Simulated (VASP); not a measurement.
# LuPb2 (I4/mmm) in VASP: notebook, part 2 of 2

VASP 6.6.1.

## 3. Single point, PBEsol (zz strain of -1 %)

INCAR reads:

```
SYSTEM = LuPb2
PREC     = Accurate       ! precision mode
ENCUT    = 520            ! plane-wave cutoff, eV
EDIFF    = 1E-6           ! SCF threshold, eV
ISMEAR   = -1             ! smearing method
SIGMA    = 0.05           ! smearing width, eV
LREAL    = .FALSE.        ! projectors in reciprocal space
LASPH    = .TRUE.         ! aspherical terms in the spheres
NELM     = 100            ! most SCF steps
ALGO     = Normal         ! electronic algorithm
ISIF     = 2              ! what is computed and relaxed
LWAVE    = .FALSE.        ! write WAVECAR
LCHARG   = .FALSE.        ! write CHGCAR
GGA      = PS             ! functional
NBANDS   = 34             ! bands
```

KPOINTS reads:

```
Automatic mesh
0
G
  12 12 12
  0 0 0
```

POSCAR reads:

```
LuPb2
1.0
   -1.8530500000      1.8530500000      6.4944000000
    1.8530500000     -1.8530500000      6.4944000000
    1.8530500000      1.8530500000     -6.4944000000
Lu Pb
1 2
Direct
    0.0000000000      0.0000000000      0.0000000000
    0.3330000000      0.3330000000      0.0000000000
    0.6670000000      0.6670000000      0.0000000000
```

Potentials or basis: VASP PAW PBE potentials, release 64 (Lu, Pb_d).

Run with:

```sh
cat potpaw_PBE.64/Lu/POTCAR potpaw_PBE.64/Pb_d/POTCAR > POTCAR
mpirun -np 1 vasp_std > vasp.out
```

OUTCAR:

```text
SYSTEM = LuPb2
   PREC = Accurate
   ENCUT = 520
   EDIFF = 1E-6
   ISMEAR = -1
   LREAL = .FALSE.
   LASPH = .TRUE.
   NELM = 100
   ISIF = 2
   GGA = PS

 ion  position               nearest neighbor table
   1  0.000  0.000  0.000-   3 3.40   3 3.40   3 3.40   2 3.40   3 3.40   2 3.40   2 3.40   2 3.40

   2  0.333  0.333  0.000-   3 3.39   3 3.39   3 3.39   3 3.39   1 3.40   1 3.40   1 3.40   1 3.40

   3  0.667  0.667  0.000-   2 3.39   2 3.39   2 3.39   2 3.39   1 3.40   1 3.40   1 3.40   1 3.40

  LATTYP: Found a body centered tetragonal cell.
 ALAT       =     3.7061000000
 C/A-ratio  =     3.5047084536

  Lattice vectors:

 A1 = (  -1.8530500000,   1.8530500000,   6.4944000000)
 A2 = (   1.8530500000,  -1.8530500000,   6.4944000000)
 A3 = (   1.8530500000,   1.8530500000,  -6.4944000000)

Analysis of symmetry for initial positions (statically):
=====================================================================
 Subroutine PRICEL returns:
 Original cell was already a primitive cell.

 Routine SETGRP: Setting up the symmetry group for a
 body centered tetragonal supercell.

[... 164 lines left out ...]
  free energy    TOTEN  =       -13.25934272 eV

  energy without entropy =      -13.23795006  energy(sigma->0) =      -13.24864639

 E-fermi :   5.6208     XC(G=0): -10.5180

 val. band max:        5.6177421560   @ k =   0.1667   0.0833   0.0000
 cond. band min:       5.6216299020   @ k =  -0.0833  -0.1667   0.0833
 fundamental gap:      0.0038877460
 Fermi energy:         5.6208300923

 k-point     1 :       0.0000    0.0000    0.0000
  band No.  band energies     occupation
      1     -51.3936      2.00000
      2     -22.1057      2.00000
      3     -21.9249      2.00000
      4     -21.9249      2.00000
      5     -11.2312      2.00000
      6     -11.1479      2.00000
[... 877 lines left out ...]
     33      10.2832      0.00000
     34      10.8368      0.00000

 [... further k-points ...]

------------------------ aborting loop because EDIFF is reached ----------------------------------------

  FORCE on cell =-STRESS in cart. coord.  units (eV):
  Direction    XX          YY          ZZ          XY          YZ          ZX
  --------------------------------------------------------------------------------------
  -------------------------------------------------------------------------------------
  Total       -1.7005149     -1.7005149     -2.2463959      0.0000000     -0.0000000      0.0000000
  in kB      -30.5434244    -30.5434244    -40.3481447      0.0000000     -0.0000000      0.0000000
  external PRESSURE =     -33.8116645 kB  Pullay stress =       0.0000000 kB

 VOLUME and BASIS-vectors are now :
 -----------------------------------------------------------------------------
  energy-cutoff  :      520.00
  volume of cell :       89.20
      direct lattice vectors                 reciprocal lattice vectors
    -1.853050000  1.853050000  6.494400000     0.000000000  0.269825423  0.076989406
     1.853050000 -1.853050000  6.494400000     0.269825423  0.000000000  0.076989406
     1.853050000  1.853050000 -6.494400000     0.269825423  0.269825423  0.000000000

 POSITION                                       TOTAL-FORCE (eV/Angst)
 -----------------------------------------------------------------------------------
      0.00000      0.00000      0.00000         0.000000      0.000000      0.000000
      0.00000      0.00000      4.32527        -0.000000     -0.000000      0.349389
      0.00000      0.00000      8.66353        -0.000000     -0.000000     -0.349389
 -----------------------------------------------------------------------------------
    total drift:                                0.000000     -0.000000      0.000000

  FREE ENERGIE OF THE ION-ELECTRON SYSTEM (eV)
  ---------------------------------------------------
  free  energy   TOTEN  =       -13.2593427156 eV

  energy  without entropy=      -13.2379500599  energy(sigma->0) =      -13.24864639
```

OSZICAR:

```text
N       E                     dE             d eps       ncg     rms          rms(c)
DAV:   1     0.477802997491E+03    0.47780E+03   -0.23435E+04 14584   0.438E+03
DAV:   2     0.421827980159E+02   -0.43562E+03   -0.42514E+03 11300   0.587E+02
DAV:   3    -0.998299151346E+01   -0.52166E+02   -0.51428E+02 12862   0.186E+02
DAV:   4    -0.132971626699E+02   -0.33142E+01   -0.32868E+01 17716   0.458E+01
DAV:   5    -0.134440235512E+02   -0.14686E+00   -0.14625E+00 17692   0.713E+00    0.429E+00
DAV:   6    -0.133005880388E+02    0.14344E+00   -0.37010E-01 16150   0.736E+00    0.211E+00
DAV:   7    -0.132615457179E+02    0.39042E-01   -0.13818E-01 16272   0.309E+00    0.408E-01
DAV:   8    -0.132593879551E+02    0.21578E-02   -0.14222E-02 16710   0.850E-01    0.142E-01
DAV:   9    -0.132592950781E+02    0.92877E-04   -0.13656E-03 16290   0.368E-01    0.775E-02
DAV:  10    -0.132593394230E+02   -0.44345E-04   -0.22827E-04 18000   0.117E-01    0.167E-02
DAV:  11    -0.132593429936E+02   -0.35705E-05   -0.38364E-05 16792   0.548E-02    0.428E-03
DAV:  12    -0.132593427156E+02    0.27798E-06   -0.38401E-06 11766   0.151E-02
   1 F= -.13259343E+02 E0= -.13248646E+02  d E =-.213927E-01
```

stdout:

```text
POSCAR found type information on POSCAR LuPb
 POSCAR found :  2 types and       3 ions
 scaLAPACK will be used
 -----------------------------------------------------------------------------
|                                                                             |
|                                                                             |
|     You enforced a specific xc type in the INCAR file but a different       |
|     I HOPE YOU KNOW WHAT YOU ARE DOING!                                     |
|                                                                             |
 -----------------------------------------------------------------------------

 LDA part: xc-table for (Slater+PW92), standard interpolation
 POSCAR, INCAR and KPOINTS ok, starting setup
 FFT: planning ... GRIDC
 FFT: planning ... GRID_SOFT
 FFT: planning ... GRID
 WAVECAR not read
 entering main loop
```

Run time: 16 min. Hardware: 1 thread of AMD EPYC 9R45 (Zen 5), shared host; peak memory 0.72 GiB.

What came out:

```yaml
Free_energy: -13.2593 eV
Pressure: -3.4 GPa
Largest_force: 0.349 eV/Å
Band_gap_on_the_k_mesh: zero (an odd number of electrons rules out a gap without spin polarisation)
```

Forces in eV/Å, atoms in the order of the input:
```
Lu   0.000  0.000  0.000
Pb   0.000  0.000  0.349
Pb   0.000  0.000 -0.349
```

Caveat: the cell differs from its parent crystal (zz strain of -1 %); the cell stands under tension; the PAW data sets were made with another functional, which shifts forces and pressure a little; spin-orbit coupling is left out, which moves the levels of the heavy elements.
